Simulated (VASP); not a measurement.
# LiMg2 (C2/m) in VASP: notebook

LiMg2 is run at these levels: PBEsol, LDA; tasks: single point, relaxation of cell and atoms.

Everything below comes from runs of VASP 6.6.1. Logs are shortened: lines on timing, memory, paths and dates and some standing lists are left out, and cuts for length are marked.

**1. The cell of the first run**

The typed cell holds 3 atoms: a = 5.686 Å, b = 5.686 Å, c = 3.466 Å, α = 107.75°, β = 107.75°, γ = 35.48°.

**2. Single point, PBEsol**

Input file INCAR:

```
SYSTEM = LiMg2
  ALGO = Normal
  EDIFF = 1E-7
  ENCUT = 520
  GGA = PS
  ISIF = 2
  ISMEAR = -1
  LASPH = .TRUE.
  LCHARG = .TRUE.
  LELF = .TRUE.
  LREAL = .FALSE.
  LVHAR = .TRUE.
  LWAVE = .FALSE.
  NBANDS = 10
  NELM = 100
  PREC = Accurate
  SIGMA = 0.05
```

Input file KPOINTS:

```
k-points
0
G
  6 6 6
  0 0 0
```

Input file POSCAR:

```
LiMg2
1.0
    5.4160418206     -1.7324656065     -0.0117486650
    5.4160418206      1.7324656065     -0.0117486650
   -1.1022215954      0.0000000000      3.2856681993
Li Mg
1 2
Direct
    0.5000000000      0.5000000000      0.5000000000
    0.8420373793      0.8420373793      0.8420216191
    0.1579626207      0.1579626207      0.1579783809
```

Potentials or basis: VASP PAW PBE potentials, release 64 (Li_sv, Mg).

On the command line:

```sh
$ cat potpaw_PBE.64/Li_sv/POTCAR potpaw_PBE.64/Mg/POTCAR > POTCAR
$ mpirun -np 1 vasp_std > vasp.out
```

OUTCAR:

```text
SYSTEM = LiMg2
   EDIFF = 1E-7
   ENCUT = 520
   GGA = PS
   ISIF = 2
   ISMEAR = -1
   LASPH = .TRUE.
   LREAL = .FALSE.
   NELM = 100
   PREC = Accurate

 ion  position               nearest neighbor table
   1  0.500  0.500  0.500-   3 2.94   3 2.94   2 2.94   2 2.94   2 2.94   3 2.94   2 2.94   3 2.94

   2  0.842  0.842  0.842-   1 2.94   1 2.94   1 2.94   1 2.94   3 3.09   3 3.09   3 3.09   3 3.09
                             3 3.24
   3  0.158  0.158  0.158-   1 2.94   1 2.94   1 2.94   1 2.94   2 3.09   2 3.09   2 3.09   2 3.09
                             2 3.24

  Warning from LATTYP: Got some problem with cell dimensions!
  Tried to take original basis but could not verify dimensions!
  LATTYP: Found a base centered monoclinic cell.
 ALAT       =    10.8309914694
 B/A-ratio  =     0.3199089597
 C/A-ratio  =     0.3199723669
 COS(beta)  =    -0.3198111093

  Lattice vectors:

 A1 = (  -4.3138202252,   1.7324656065,  -3.2739195343)
 A2 = (  -4.3138202252,  -1.7324656065,  -3.2739195343)
 A3 = (  -1.1022215954,   0.0000000000,   3.2856681993)

Analysis of symmetry for initial positions (statically):
=====================================================================
 Subroutine PRICEL returns:
 Original cell was already a primitive cell.

 Routine SETGRP: Setting up the symmetry group for a
 base centered monoclinic supercell.

 Subroutine GETGRP returns: Found  4 space group operations
 (whereof  4 operations were pure point group operations)
 out of a pool of  4 trial point group operations.

The static configuration has the point symmetry C_2h.

Analysis of symmetry for dynamics (positions and initial velocities):
=====================================================================
 Subroutine PRICEL returns:
 Original cell was already a primitive cell.

 Routine SETGRP: Setting up the symmetry group for a
 base centered monoclinic supercell.

 Subroutine GETGRP returns: Found  4 space group operations
 (whereof  4 operations were pure point group operations)
 out of a pool of  4 trial point group operations.

The dynamic configuration has the point symmetry C_2h.

 Subroutine INISYM returns: Found  4 space group operations
 (whereof  4 operations are pure point group operations),
 and found     1 'primitive' translations

----------------------------------------------------------------------------------------

                                     Primitive cell

  volume of cell :      61.6147

  direct lattice vectors                    reciprocal lattice vectors
     5.416041821 -1.732465606 -0.011748665     0.092385571 -0.288606018  0.030991982
     5.416041821  1.732465606 -0.011748665     0.092385571  0.288606018  0.030991982
    -1.102221595  0.000000000  3.285668199     0.000660692  0.000000000  0.304573733

  length of vectors
     5.686394650  5.686394650  3.465617977     0.304612919  0.304612919  0.304574450

  position of ions in fractional coordinates (direct lattice)
     0.500000000  0.500000000  0.500000000
     0.842037379  0.842037379  0.842021619
     0.157962621  0.157962621  0.157978381

  ion indices of the primitive-cell ions
   primitive index   ion index
                 1           1
                 2           2
                 3           3

----------------------------------------------------------------------------------------

 KPOINTS: k-points

Automatic generation of k-mesh.
 Grid dimensions read from file:
 generate k-points for:    6    6    6

 Generating k-lattice:

  Cartesian coordinates                     Fractional coordinates (reciprocal lattice)
     0.015397595 -0.048101003  0.005165330     0.166666667 -0.000000000  0.000000000
     0.015397595  0.048101003  0.005165330    -0.000000000  0.166666667  0.000000000
     0.000110115  0.000000000  0.050762289     0.000000000  0.000000000  0.166666667

  Length of vectors
     0.050768820  0.050768820  0.050762408

  Shift w.r.t. Gamma in fractional coordinates (k-lattice)
     0.000000000  0.000000000  0.000000000

 Subroutine IBZKPT returns following result:
 ===========================================

 Found     68 irreducible k-points:

 Following reciprocal coordinates:
            Coordinates               Weight
  0.000000  0.000000  0.000000      1.000000
  0.166667  0.000000  0.000000      4.000000
  0.333333  0.000000  0.000000      4.000000
  0.500000 -0.000000  0.000000      2.000000
  0.166667  0.166667  0.000000      2.000000
  0.333333  0.166667  0.000000      4.000000
[... 16 lines left out ...]
 -0.333333  0.166667  0.166667      4.000000
 -0.166667  0.166667  0.166667      4.000000
 [... further k-points ...]
   k-points           NKPTS =     68   k-points in BZ     NKDIM =     68   number of bands    NBANDS=     10
   number of dos      NEDOS =    301   number of ions     NIONS =      3
   total plane-waves  NPLWV =  49392
   dimension x,y,z NGX =    42 NGY =   42 NGZ =   28
   dimension x,y,z NGXF=    84 NGYF=   84 NGZF=   56
   ions per type =               1   2
   NGX,Y,Z   is equivalent  to a cutoff of  12.28, 12.28, 13.43 a.u.
   NGXF,Y,Z  is equivalent  to a cutoff of  24.56, 24.56, 26.86 a.u.
 SYSTEM =  LiMg2
   PREC   = accura    normal or accurate (medium, high low for compatibility)
   ISTART =      0    job   : 0-new  1-cont  2-samecut
   ICHARG =      2    charge: 1-file 2-atom 10-const
   ISPIN  =      1    spin polarized calculation?
   LNONCOLLINEAR =      F non collinear calculations
   LSORBIT =      F    spin-orbit coupling
   LASPH  =      T    aspherical Exc in radial PAW
   ENCUT  =  520.0 eV  38.22 Ry    6.18 a.u.  10.57 10.57  6.44*2*pi/ulx,y,z
   NELM   =    100;   NELMIN=  2; NELMDL= -5     # of ELM steps
   EDIFF  = 0.1E-06   stopping-criterion for ELM
   LREAL  =      F    real-space projection
   EDIFFG = 0.1E-05   stopping-criterion for IOM
   NSW    =      0    number of steps for IOM
   IBRION =     -1    ionic relax: 0-MD 1-quasi-New 2-CG
   NFREE  =      0    steps in history (QN), initial steepest desc. (CG)
   ISIF   =      2    stress and relaxation
   ISYM   =      2    0-nonsym 1-usesym 2-fastsym
   POTIM  = 0.5000    time-step for ionic-motion
   TEBEG  =    0.0;   TEEND  =   0.0 temperature during run
   PSTRESS=    0.0 pullay stress
   NELECT =       7.0000    total number of electrons
   NUPDOWN=      -1.0000    fix difference up-down
   EMIN   =  10.00;   EMAX   =-10.00  energy-range for DOS
   EFERMI =   0.00;   METHOD = LEGACY
   ISMEAR =    -1;   SIGMA  =   0.05  broadening in eV -4-tet -1-fermi 0-gaus
   EFERMI_NEDOS =   21; number of points for ismear=-14 and -15
   IALGO  =     38    algorithm
   IMIX   =      4    mixing-type and parameters
     AMIX     =   0.40;   BMIX     =  1.00
     AMIX_MAG =   1.60;   BMIX_MAG =  1.00
  volume/ion in A,a.u.               =      20.54       138.60
  Fermi-wavevector in a.u.,A,eV,Ry     =   0.792890  1.498344  8.553630  0.628674
  Thomas-Fermi vector in A             =   1.898717
   LORBIT       =      0    0 simple, 1 ext, 2 COOP (PROOUT), +10 PAW based schemes
   GGA     = PS    functional components
   LHFCALC =     F    Hartree Fock is set to
   AEXX    =    0.0000 exact exchange contribution
   IVDW    =     0    specifies the selected vdW correction
   LEPSILON=     F    determine dielectric tensor
   LRPA    =     F    only Hartree local field effects (RPA)
 non-spin polarized calculation
  energy-cutoff  :      520.00
  volume of cell :       61.61
 maximum number of plane-waves:      1688
   NGX = 21   NGY = 21   NGZ = 13

 number of electron       6.9999998 magnetization

 Free energy of the ion-electron system (eV)
  ---------------------------------------------------
  ext. energy  EPLUGINS =         0.00000000
  ---------------------------------------------------
  free energy    TOTEN  =        -5.54951312 eV

  energy without entropy =       -5.53722952  energy(sigma->0) =       -5.54337132

 E-fermi :   2.0632     XC(G=0):  -8.3192

 val. band max:        2.0259152670   @ k =   0.3333   0.0000   0.3333
 cond. band min:       2.1078537453   @ k =  -0.1667   0.1667   0.3333
 fundamental gap:      0.0819384782
 Fermi energy:         2.0631937164

 k-point     1 :       0.0000    0.0000    0.0000
  band No.  band energies     occupation
      1     -43.3360      2.00000
      2      -4.0243      2.00000
      3       1.1359      2.00000
      4       1.5660      1.99990
      5       7.9053      0.00000
      6       7.9099      0.00000
      7       8.2528      0.00000
      8       8.2905      0.00000
      9       8.2954      0.00000
     10       9.3233      0.00000

 k-point     2 :       0.1667    0.0000    0.0000
  band No.  band energies     occupation
      1     -43.3356      2.00000
      2      -3.6638      2.00000
      3       0.8163      2.00000
      4       2.4719      0.00056
      5       4.9941      0.00000
      6       5.9451      0.00000
      7       7.9817      0.00000
      8       8.8973      0.00000
      9       9.7051      0.00000
     10      11.1937      0.00000

 k-point     3 :       0.3333    0.0000    0.0000
  band No.  band energies     occupation
      1     -43.3348      2.00000
      2      -2.5943      2.00000
      3       0.8848      2.00000
      4       1.7085      1.99834
      5       3.7601      0.00000
      6       4.7427      0.00000
      7       8.5977      0.00000
      8      10.3011      0.00000
      9      10.4355      0.00000
     10      10.6040      0.00000
[... 248 lines left out ...]
 k-point    23 :      -0.3333    0.1667    0.1667
  band No.  band energies     occupation
      1     -43.3340      2.00000
      2      -0.8722      2.00000
      3       0.1916      2.00000
      4       0.9574      2.00000
      5       4.5731      0.00000
      6       4.7253      0.00000
      7       6.9481      0.00000
      8       8.2050      0.00000
      9       8.6642      0.00000
     10      10.2879      0.00000

 k-point    24 :      -0.1667    0.1667    0.1667
  band No.  band energies     occupation
      1     -43.3344      2.00000
      2      -2.3690      2.00000
      3       1.8393      1.97753
      4       2.1924      0.14035
      5       3.4813      0.00000
      6       4.1012      0.00000
      7       6.5706      0.00000
      8       7.5804      0.00000
      9       9.1389      0.00000
     10      11.8994      0.00000

 [... further k-points ...]

------------------------ aborting loop because EDIFF is reached ----------------------------------------

  FORCE on cell =-STRESS in cart. coord.  units (eV):
  Direction    XX          YY          ZZ          XY          YZ          ZX
  --------------------------------------------------------------------------------------
  -------------------------------------------------------------------------------------
  Total       -0.0295708     -0.0139521     -0.0162460      0.0000000      0.0000000     -0.0028716
  in kB       -0.7689349     -0.3627983     -0.4224481      0.0000000      0.0000000     -0.0746718
  external PRESSURE =      -0.5180605 kB  Pullay stress =       0.0000000 kB

 VOLUME and BASIS-vectors are now :
 -----------------------------------------------------------------------------
  energy-cutoff  :      520.00
  volume of cell :       61.61
      direct lattice vectors                 reciprocal lattice vectors
     5.416041821 -1.732465606 -0.011748665     0.092385571 -0.288606018  0.030991982
     5.416041821  1.732465606 -0.011748665     0.092385571  0.288606018  0.030991982
    -1.102221595  0.000000000  3.285668199     0.000660692  0.000000000  0.304573733

 POSITION                                       TOTAL-FORCE (eV/Angst)
 -----------------------------------------------------------------------------------
      4.86493      0.00000      1.63109         0.000000      0.000000     -0.000000
      8.19292      0.00000      2.74682        -0.001887      0.000000     -0.000338
      1.53694      0.00000      0.51535         0.001887      0.000000      0.000338
 -----------------------------------------------------------------------------------
    total drift:                                0.000000      0.000000     -0.000000

  FREE ENERGIE OF THE ION-ELECTRON SYSTEM (eV)
  ---------------------------------------------------
  free  energy   TOTEN  =        -5.5495131171 eV

  energy  without entropy=       -5.5372295167  energy(sigma->0) =       -5.54337132
```

Wall time 92 s (1 thread of Intel Xeon 8259CL, shared host); peak memory 0.23 GiB.

Results:

- Free energy: -5.5495 eV
- Band gap on the k mesh: zero (an odd number of electrons rules out a gap without spin polarisation)

Levels at points of the mesh, in eV from the Fermi level:
```tsv
k point	band 1	band 2	band 3	band 4	band 5	band 6	band 7	band 8	band 9
(0.00, 0.00, 0.00)	-45.40	-6.09	-0.93	-0.50	5.84	5.85	6.19	6.23	6.23
(0.50, 0.00, 0.00)	-45.40	-3.18	-2.55	-0.76	0.81	4.66	5.59	7.49	8.26
(0.50, 0.50, 0.00)	-45.40	-5.26	-4.08	4.76	4.77	5.09	5.24	5.42	9.25
(0.00, 0.00, 0.50)	-45.40	-3.18	-2.55	-0.77	0.81	4.66	5.59	7.50	8.26
(0.50, 0.00, 0.50)	-45.40	-0.83	0.29	0.46	0.54	1.09	2.09	4.18	4.85
(0.50, 0.50, 0.50)	-45.40	-3.18	-2.55	-0.76	0.81	4.66	5.59	7.50	8.26
```

Caveat: the cutoff is under 1.25 times the usual one of these potentials, so pressure, stress and relaxed cells hold a basis-set (Pulay) error; the PAW data sets were made with another functional, which shifts forces and pressure a little.

**3. Single point, LDA**

Input file INCAR:

```
ALGO = Normal ; EDIFF = 1E-7
ENCUT = 520 ; ISIF = 2
ISMEAR = -1 ; LASPH = T
LCHARG = F ; LREAL = F
LWAVE = F ; NBANDS = 10
NELM = 100 ; PREC = Accurate
SIGMA = 0.05
```

Input file KPOINTS:

```
k-points
0
Gamma
  8 8 8
```

POSCAR is that of step 2.

Potentials or basis: VASP PAW LDA potentials, release 64 (Li_sv, Mg).

On the command line:

```sh
$ cat potpaw_LDA.64/Li_sv/POTCAR potpaw_LDA.64/Mg/POTCAR > POTCAR
$ mpirun -np 1 vasp_std > vasp.out
```

Run time: 2.5 min. Hardware: 1 thread of Intel Xeon 8259CL, shared host; peak memory 0.25 GiB.

Results (log left out):

```yaml
Free_energy: -5.8965 eV
Largest_force: 0.042 eV/Å
Band_gap_on_the_k_mesh: zero (an odd number of electrons rules out a gap without spin polarisation)
```

Forces in eV/Å, atoms in the order of the input:
```
Li   0.000  0.000  0.000
Mg  -0.040  0.000 -0.013
Mg   0.040  0.000  0.013
```

Levels at points of the mesh, in eV from the Fermi level:
```csv
k point,band 2,band 3,band 4,band 5,band 6,band 7
"(0.00, 0.00, 0.00)",-6.24,-1.11,-0.64,5.59,5.60,6.02
"(0.50, 0.00, 0.00)",-3.36,-2.69,-0.92,0.63,4.46,5.42
"(0.50, 0.50, 0.00)",-5.42,-4.23,4.54,4.54,4.86,5.14
"(0.00, 0.00, 0.50)",-3.36,-2.69,-0.92,0.63,4.46,5.42
"(0.50, 0.00, 0.50)",-0.98,0.07,0.32,0.37,0.90,1.94
"(0.50, 0.50, 0.50)",-3.36,-2.69,-0.92,0.63,4.46,5.41
```

Caveat: the cutoff is under 1.25 times the usual one of these potentials, so pressure, stress and relaxed cells hold a basis-set (Pulay) error.

**4. Relaxation of cell and atoms, PBEsol**

Input file INCAR:

```
ALGO     = Normal         # electronic algorithm
EDIFF    = 1E-6           # SCF threshold, eV
EDIFFG   = -0.02          # ionic threshold
ENCUT    = 600            # plane-wave cutoff, eV
GGA      = PS             # functional
IBRION   = 2              # ionic algorithm
ISIF     = 3              # what is computed and relaxed
ISMEAR   = -1             # smearing method
LASPH    = T              # aspherical terms in the spheres
LCHARG   = F              # write CHGCAR
LREAL    = F              # projectors in reciprocal space
LWAVE    = F              # write WAVECAR
NELM     = 60             # most SCF steps
NSW      = 60             # ionic steps
PREC     = Accurate       # precision mode
SIGMA    = 0.05           # smearing width, eV
```

Input file KPOINTS:

```
k-points
0
Gamma
  6 6 6
```

Input file POSCAR:

```
LiMg2
1.0
    5.4301800000     -1.7269200000      0.0000000000
    5.4301800000      1.7269200000      0.0000000000
   -1.0979700000      0.0000000000      3.2863500000
Li Mg
1 2
Direct
    0.5000000000      0.5000000000      0.5000000000
    0.8413200000      0.8413200000      0.8411400000
    0.1586800000      0.1586800000      0.1588600000
```

Potentials or basis: VASP PAW PBE potentials, release 64 (Li_sv, Mg).

On the command line:

```sh
$ cat potpaw_PBE.64/Li_sv/POTCAR potpaw_PBE.64/Mg/POTCAR > POTCAR
$ mpirun -np 1 vasp_std > vasp.out
```

It took 1.8 min on 1 thread of Intel Xeon 8259CL, shared host; peak memory 0.26 GiB.

Results (log left out):

```yaml
Free_energy: -5.5503 eV
Relaxed_volume: 20.46 Å³/atom
Relaxed_cell: a = 5.685 Å, b = 5.685 Å, c = 3.461 Å, α = 107.76°, β = 107.76°, γ = 35.40°
Space_group_after_relaxing_to_0.1_Å: I4/mmm (No. 139)
Energy_gained_by_relaxing: 0.1 meV/atom
Ionic_steps: 3
Pressure_after_relaxing: 0.0 GPa
Largest_force_after_relaxing: 0.006 eV/Å
Band_gap_on_the_k_mesh: zero (an odd number of electrons rules out a gap without spin polarisation)
```

Forces in eV/Å, atoms in the order of the input:
```
Li   0.000  0.000  0.000
Mg   0.004  0.000  0.004
Mg  -0.004  0.000 -0.004
```

Stress tensor (GPa, compression positive):
```
0.00 0.00 0.00
0.00 0.09 0.00
0.00 0.00 0.06
```

The path:
| step | energy change (eV) | largest force (eV/Å) | pressure (GPa) | volume (Å³) |
| --- | --- | --- | --- | --- |
| 1 | 0.0000 | 0.0335 | -0.05 | 61.64 |
| 2 | -0.0002 | 0.0265 | -0.03 | 61.57 |
| 3 | -0.0004 | 0.0057 | 0.05 | 61.39 |

Final structure:
```
Li Mg
1.0
     5.41574   -1.72846   -0.01116
     5.41574    1.72846   -0.01116
    -1.10180    0.00000    3.28143
Li Mg
1 2
Direct
  0.50000 0.50000 0.50000
  0.84195 0.84195 0.84182
  0.15805 0.15805 0.15818
```

Levels at points of the mesh, in eV from the Fermi level:
```csv
k point,band 1,band 2,band 3,band 4,band 5,band 6,band 7
"(0.00, 0.00, 0.00)",-45.39,-6.10,-0.94,-0.51,5.85,5.89,6.20
"(0.50, 0.00, 0.00)",-45.39,-3.18,-2.55,-0.77,0.82,4.66,5.59
"(0.50, 0.50, 0.00)",-45.39,-5.28,-4.09,4.78,4.81,5.08,5.25
"(0.00, 0.00, 0.50)",-45.39,-3.18,-2.55,-0.78,0.80,4.66,5.59
"(0.50, 0.00, 0.50)",-45.39,-0.83,0.31,0.46,0.54,1.10,2.10
"(0.50, 0.50, 0.50)",-45.39,-3.19,-2.55,-0.77,0.81,4.65,5.58
```

Caveat: the cutoff is under 1.25 times the usual one of these potentials, so pressure, stress and relaxed cells hold a basis-set (Pulay) error; the PAW data sets were made with another functional, which shifts forces and pressure a little.

**5. Overview**

```csv
task,level,potentials or basis,cell,k mesh,cutoff (eV),gap on the mesh (eV),largest force (eV/Å)
single point,PBEsol,"VASP PAW PBE potentials, release 64 (Li_sv, Mg)","a = 5.686, b = 5.686, c = 3.466 Å, angles 107.8, 107.8, 35.5°, 3 atoms, atomic positions A",6 × 6 × 6,520,none,-
single point,LDA,"VASP PAW LDA potentials, release 64 (Li_sv, Mg)","a = 5.686, b = 5.686, c = 3.466 Å, angles 107.8, 107.8, 35.5°, 3 atoms, atomic positions A",8 × 8 × 8,520,none,0.04
relaxation of cell and atoms,PBEsol,"VASP PAW PBE potentials, release 64 (Li_sv, Mg)","relaxed from a = 5.698, b = 5.698, c = 3.465 Å, angles 107.6, 107.6, 35.3°, 3 atoms, atomic positions B",6 × 6 × 6,600,none,0.01
```

Alike in all rows: no spin polarisation; smearing fermi-dirac 0.05 eV.

Caveats: the cutoff is under 1.25 times the usual one of these potentials, so pressure, stress and relaxed cells hold a basis-set (Pulay) error; the PAW data sets were made with another functional, which shifts forces and pressure a little (at least some runs).

Total energies depend on the potentials used, so only differences within one code and one set of settings carry meaning.

The gap in the log of VASP goes by the Fermi energy; the results here count the filled bands.